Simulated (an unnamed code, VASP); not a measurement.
# LuZn in two plane-wave programs, part 2 of 2

Wanted: the spread between two codes on one cell, functional and k mesh. The cell is taken from a series of runs on this material, whose earlier steps may have relaxed, scaled, displaced or heated it; both programs get it as it stands.

VASP 6.6.1 and the unnamed code.

So far: The structure; the unnamed code: zone-centre phonons, PBEsol.

### 3. VASP: zone-centre phonons, PBEsol

Level of this step: PBEsol, 4f electrons in the core; plane waves and PAW (Lu_3, Zn) (VASP).

The same cell, functional, mesh and smearing now go to VASP, with its own data sets.

Lines of VASP's logs that name or quote its potential files are left out.

INCAR reads:

```
SYSTEM = LuZn
PREC = Accurate
ENCUT = 500
EDIFF = 1E-08
NELM = 120
ISMEAR = 1
SIGMA = 0.2
LREAL = .FALSE.
ALGO = Normal
GGA = PS
NBANDS = 16
LORBIT = 11
LWAVE = .FALSE.
LCHARG = .FALSE.
ISIF = 2
IBRION = 8
LASPH = .TRUE.
GGA_COMPAT = .FALSE.
KPAR = 2
```

POSCAR reads:

```
LuZn
1.0
    3.3959627378      0.0000000000      0.0000000000
    0.0000000000      3.3959627378      0.0000000000
    0.0000000000      0.0000000000      3.3959627378
Lu Zn
1 1
Direct
    0.0000000000      0.0000000000      0.0000000000
    0.5000000000      0.5000000000      0.5000000000
```

KPOINTS reads:

```
Automatic mesh
0
Gamma
12 12 12
0 0 0
```

PAW data sets: Lu_3 and Zn (PBE family, release 64).

Command:

```sh
$ mpirun -np 2 vasp_std
```

Numbers of over 12 decimals in the logs are rounded to 6 here.

What it wrote:

```text
[banner, memory and clock lines left out]
running    2 mpi-ranks, on    1 nodes
 distrk:  each k-point on    1 cores,    2 groups
 distr:  one band on    1 cores,    1 groups

 POSCAR found type information on POSCAR LuZn
 POSCAR found :  2 types and       2 ions
|                                                                             |
|               ----> ADVICE to this user running VASP <----                  |
|                                                                             |
|     You enforced a specific xc type in the INCAR file but a different       |
|     [... a line on the potential file left out ...]
|     I HOPE YOU KNOW WHAT YOU ARE DOING!                                     |
|                                                                             |

 LDA part: xc-table for (Slater+PW92), standard interpolation
 POSCAR, INCAR and KPOINTS ok, starting setup
 FFT: planning ... GRIDC
 FFT: planning ... GRID_SOFT
 FFT: planning ... GRID
 WAVECAR not read
 entering main loop
       N       E                     dE             d eps       ncg     rms          rms(c)
DAV:   1     0.632863492557E+02    0.63286E+02   -0.98418E+03  3960   0.156E+03
DAV:   2    -0.589407289449E+01   -0.69180E+02   -0.67842E+02  4240   0.493E+02
DAV:   3    -0.745206575263E+01   -0.15580E+01   -0.15545E+01  3824   0.512E+01
DAV:   4    -0.746548001580E+01   -0.13414E-01   -0.13409E-01  3696   0.332E+00
DAV:   5    -0.746566033519E+01   -0.18032E-03   -0.18032E-03  3744   0.439E-01    0.255E+01
DAV:   6    -0.719849629861E+01    0.26716E+00   -0.19461E+00  3800   0.271E+01    0.143E+01
DAV:   7    -0.718724529551E+01    0.11251E-01   -0.46621E-01  4624   0.121E+01    0.506E+00
DAV:   8    -0.716495596972E+01    0.22289E-01   -0.95332E-02  4000   0.538E+00    0.249E-01
DAV:   9    -0.716499936936E+01   -0.43400E-04   -0.69385E-03  4872   0.930E-01    0.190E-01
DAV:  10    -0.716491915389E+01    0.80215E-04   -0.42041E-04  4328   0.291E-01    0.694E-02
DAV:  11    -0.716490848870E+01    0.10665E-04   -0.76927E-05  4656   0.126E-01    0.248E-02
DAV:  12    -0.716490832831E+01    0.16040E-06   -0.31688E-06  4016   0.183E-02    0.428E-03
DAV:  13    -0.716490830406E+01    0.24253E-07   -0.19136E-07  4120   0.501E-03    0.246E-03
DAV:  14    -0.716490826005E+01    0.44005E-07   -0.15790E-08  2168   0.160E-03    0.548E-05
DAV:  15    -0.716490826247E+01   -0.24238E-08   -0.25944E-09  1816   0.101E-03
   1 F= -.71649083E+01 E0= -.71640039E+01  d E =-.271317E-02
 Linear response reoptimize wavefunctions to high precision
DAV:   1    -0.716490826279E+01   -0.31150E-09   -0.14484E-09  2136   0.742E-04
DAV:   2    -0.716490826282E+01   -0.35925E-10   -0.34409E-10  1656   0.597E-04
 Linear response DOF=           2
 Linear response progress:
  Degree of freedom:   1/  2
       N       E                     dE             d eps       ncg     rms          rms(c)
RMM:   1    -0.306132958702E+00   -0.30613E+00   -0.25580E+02  6353   0.794E+02
RMM:   2    -0.977161060722E-01    0.20842E+00   -0.22426E-01 15474   0.326E+00    0.188E-01
RMM:   3    -0.986714026922E-01   -0.95530E-03   -0.61482E-03 13886   0.953E-01    0.554E-02
RMM:   4    -0.986623912877E-01    0.90114E-05   -0.13507E-03 15675   0.215E-01    0.162E-02
RMM:   5    -0.986558071652E-01    0.65841E-05   -0.10285E-04 15233   0.655E-02    0.572E-03
RMM:   6    -0.986503647980E-01    0.54424E-05   -0.16646E-05 15201   0.214E-02    0.198E-03
RMM:   7    -0.986477536431E-01    0.26112E-05   -0.30247E-06 15050   0.748E-03    0.586E-04
RMM:   8    -0.986466090295E-01    0.11446E-05   -0.81197E-07 15800   0.243E-03    0.193E-04
RMM:   9    -0.986467173348E-01   -0.10831E-06   -0.20130E-07 15004   0.117E-03    0.689E-05
RMM:  10    -0.986470006203E-01   -0.28329E-06   -0.63735E-08 15260   0.499E-04    0.240E-05
RMM:  11    -0.986470861542E-01   -0.85534E-07   -0.16220E-08 14989   0.255E-04    0.829E-06
RMM:  12    -0.986471554933E-01   -0.69339E-07   -0.61640E-09 15897   0.103E-04    0.193E-06
RMM:  13    -0.986471644322E-01   -0.89389E-08   -0.30112E-09 15031   0.566E-05    0.174E-06
 first order change of Fermi-energy   0.68375E-04
 force on displaced ion       1 direction 1 :  -3.980   0.000  -0.000
 Linear response progress:
  Degree of freedom:   2/  2
       N       E                     dE             d eps       ncg     rms          rms(c)
RMM:   1    -0.208688065732E+00   -0.20869E+00   -0.68480E-03 11502   0.735E+00
RMM:   2    -0.208723492933E+00   -0.35427E-04   -0.42489E-03 12502   0.591E-01    0.116E-01
RMM:   3    -0.208735213725E+00   -0.11721E-04   -0.24496E-04 13165   0.135E-01    0.719E-02
RMM:   4    -0.208862775686E+00   -0.12756E-03   -0.56306E-05 13569   0.771E-02    0.387E-03
RMM:   5    -0.208860336582E+00    0.24391E-05   -0.40259E-06 13243   0.291E-02    0.213E-03
RMM:   6    -0.208862930923E+00   -0.25943E-05   -0.69764E-07 13275   0.134E-02    0.779E-04
RMM:   7    -0.208861916793E+00    0.10141E-05   -0.13284E-07 13733   0.362E-03    0.323E-04
RMM:   8    -0.208860847413E+00    0.10694E-05   -0.32194E-08 13980   0.140E-03    0.829E-05
RMM:   9    -0.208860313132E+00    0.53428E-06   -0.73838E-09 14531   0.419E-04    0.372E-05
RMM:  10    -0.208859984943E+00    0.32819E-06   -0.23610E-09 14478   0.169E-04    0.630E-06
RMM:  11    -0.208859985863E+00   -0.91993E-09   -0.70490E-10 14543   0.738E-05    0.374E-06
 first order change of Fermi-energy   0.19545E-04
 force on displaced ion       2 direction 1 :  -3.995  -0.000   0.000
 Linear response finished
```

Parts of OUTCAR (step 3):

```text
ion  position               nearest neighbor table
   1  0.000  0.000  0.000-   2 2.94   2 2.94   2 2.94   2 2.94   2 2.94   2 2.94   2 2.94   2 2.94

  LATTYP: Found a simple cubic cell.
 ALAT       =     3.3959627378

 Subroutine GETGRP returns: Found 48 space group operations
 (whereof 48 operations were pure point group operations)

The static configuration has the point symmetry O_h .

 Found     84 irreducible k-points:

   k-points           NKPTS =     84   k-points in BZ     NKDIM =     84   number of bands    NBANDS=     16

   dimension x,y,z NGX =    28 NGY =   28 NGZ =   28
   dimension x,y,z NGXF=    56 NGYF=   56 NGZF=   56

   ENCUT  =  500.0 eV  36.75 Ry    6.06 a.u.   6.19  6.19  6.19*2*pi/ulx,y,z

   NELECT =      21.0000    total number of electrons

 k-points in reciprocal lattice and weights: Automatic mesh
   0.00000000  0.00000000  0.00000000       0.001
   0.08333333  0.00000000  0.00000000       0.003
   0.16666667  0.00000000  0.00000000       0.003
   0.25000000  0.00000000  0.00000000       0.003
   0.33333333  0.00000000  0.00000000       0.003
   0.41666667  0.00000000  0.00000000       0.003
   0.50000000  0.00000000  0.00000000       0.002
   0.08333333  0.08333333  0.00000000       0.007
   0.16666667  0.08333333  0.00000000       0.014
[...]
0.50000000  0.50000000  0.41666667       0.003
   0.50000000  0.50000000  0.50000000       0.001

 average (electrostatic) potential at core
       1 -31.7764       2 -35.9617

  Total        0.6331890      0.6331890      0.6331890      0.0000000      0.0000000     -0.0000000
  in kB       25.9033080     25.9033080     25.9033080      0.0000000      0.0000000     -0.0000000
  external PRESSURE =      25.9033080 kB  Pullay stress =       0.0000000 kB

  energy-cutoff  :      500.00
  volume of cell :       39.16
      direct lattice vectors                 reciprocal lattice vectors
     3.395962738  0.000000000  0.000000000     0.294467306  0.000000000  0.000000000
     0.000000000  3.395962738  0.000000000     0.000000000  0.294467306  0.000000000
     0.000000000  0.000000000  3.395962738     0.000000000  0.000000000  0.294467306

 POSITION                                       TOTAL-FORCE (eV/Angst)
 -----------------------------------------------------------------------------------
      0.00000      0.00000      0.00000         0.000000      0.000000      0.000000
      1.69798      1.69798      1.69798         0.000000      0.000000      0.000000
 -----------------------------------------------------------------------------------
    total drift:                                0.000000      0.000000      0.000000

 Eigenvectors and eigenvalues of the dynamical matrix
 ----------------------------------------------------

   1 f  =    4.526854 THz    28.443064 2PiTHz  150.999602 cm-1    18.721556 meV
             X         Y         Z           dx          dy          dz
      0.000000  0.000000  0.000000     0.000000    0.520877    0.000000
      1.697981  1.697981  1.697981    -0.000000   -0.853632    0.000000

   2 f  =    4.526854 THz    28.443064 2PiTHz  150.999602 cm-1    18.721556 meV
             X         Y         Z           dx          dy          dz
      0.000000  0.000000  0.000000     0.000000    0.000000   -0.520877
      1.697981  1.697981  1.697981    -0.000000    0.000000    0.853632

   3 f  =    4.526854 THz    28.443064 2PiTHz  150.999602 cm-1    18.721556 meV
             X         Y         Z           dx          dy          dz
      0.000000  0.000000  0.000000    -0.520877    0.000000    0.000000
      1.697981  1.697981  1.697981     0.853632   -0.000000    0.000000

   4 f/i=    0.003768 THz     0.023676 2PiTHz    0.125693 cm-1     0.015584 meV
             X         Y         Z           dx          dy          dz
      0.000000  0.000000  0.000000     0.683371    0.511101    0.021609
      1.697981  1.697981  1.697981     0.416986    0.311869    0.013185

   5 f/i=    0.003768 THz     0.023676 2PiTHz    0.125693 cm-1     0.015584 meV
             X         Y         Z           dx          dy          dz
      0.000000  0.000000  0.000000     0.511508   -0.683196   -0.016998
      1.697981  1.697981  1.697981     0.312117   -0.416879   -0.010372

   6 f/i=    0.003768 THz     0.023676 2PiTHz    0.125693 cm-1     0.015584 meV
             X         Y         Z           dx          dy          dz
      0.000000  0.000000  0.000000     0.007117    0.026556   -0.853189
      1.697981  1.697981  1.697981     0.004343    0.016204   -0.520607

 ELASTIC MODULI CONTR FROM IONIC RELAXATION (kBar)
 Direction    XX          YY          ZZ          XY          YZ          ZX
 --------------------------------------------------------------------------------
 XX           0.0000      0.0000      0.0000      0.0000      0.0000      0.0000
 YY           0.0000      0.0000      0.0000      0.0000      0.0000      0.0000
 ZZ           0.0000      0.0000      0.0000      0.0000      0.0000      0.0000
 XY           0.0000      0.0000      0.0000      0.0000      0.0000      0.0000
 YZ           0.0000      0.0000      0.0000      0.0000      0.0000      0.0000
 ZX           0.0000      0.0000      0.0000      0.0000      0.0000      0.0000
 --------------------------------------------------------------------------------
```

The data set Lu_3 holds the 4f electrons frozen in the core, so no f bands or f moments appear.

### 4. Differences

Known differences besides the potentials themselves: VASP's run holds the zone centre alone; the data sets hold 37 valence electrons in the unnamed code (on its PAW soft_1 files) and 21 in VASP; the cutoff is 420 eV in the unnamed code and 500 eV in VASP; the unnamed code makes its cores anew for this functional, VASP keeps those of its PBE data sets. Total energies have different zeros and are not compared.

The two programs side by side:

| quantity | unnamed code | VASP | difference |
| --- | --- | --- | --- |
| optical mode 1 to 3 (cm⁻¹) | 152.0 | 151.0 | +0.66 % |

Modes are paired by rising frequency, not by their patterns, so a pair may set unlike modes beside each other; they are those without the splitting of longitudinal modes.

### 5. Summary of results

```yaml
r_m_s_difference_of_the_optical_zone_centre_modes_each_program_s_sorted_by_frequency_zone_centre_phonons_pbesol: 0.99 cm⁻¹
difference_in_optical_mode_1_to_3_zone_centre_phonons_pbesol: +0.7 %
```

In words: The r.m.s. difference of the optical zone-centre modes, each program's sorted by frequency is 0.99 cm⁻¹ (zone-centre phonons, PBEsol). The data sets hold unlike numbers of valence electrons (37 in the unnamed code and 21 in VASP), so part of the differences may come from the potentials. Among the rows given in per cent, the largest difference of the zone-centre phonons, PBEsol pair is in optical mode 1 to 3, +0.7 %. How closely two codes agree says nothing of how well the functional describes the real material.

[Lines on the potential files, build, host, timing and source positions are cut from VASP's logs without a mark.]

[Logs are printed without paths, hosts, clocks, repeated set-up lines and the standing remarks that a program may print on its own settings, such as how far it seeks lower states.]

[Hosts, paths, dates, database ids (printed as entryN), source tags and the programs' standing remarks are cut or masked in the printed files.]

[VASP runs that did not converge can be left out without a line of their own.]
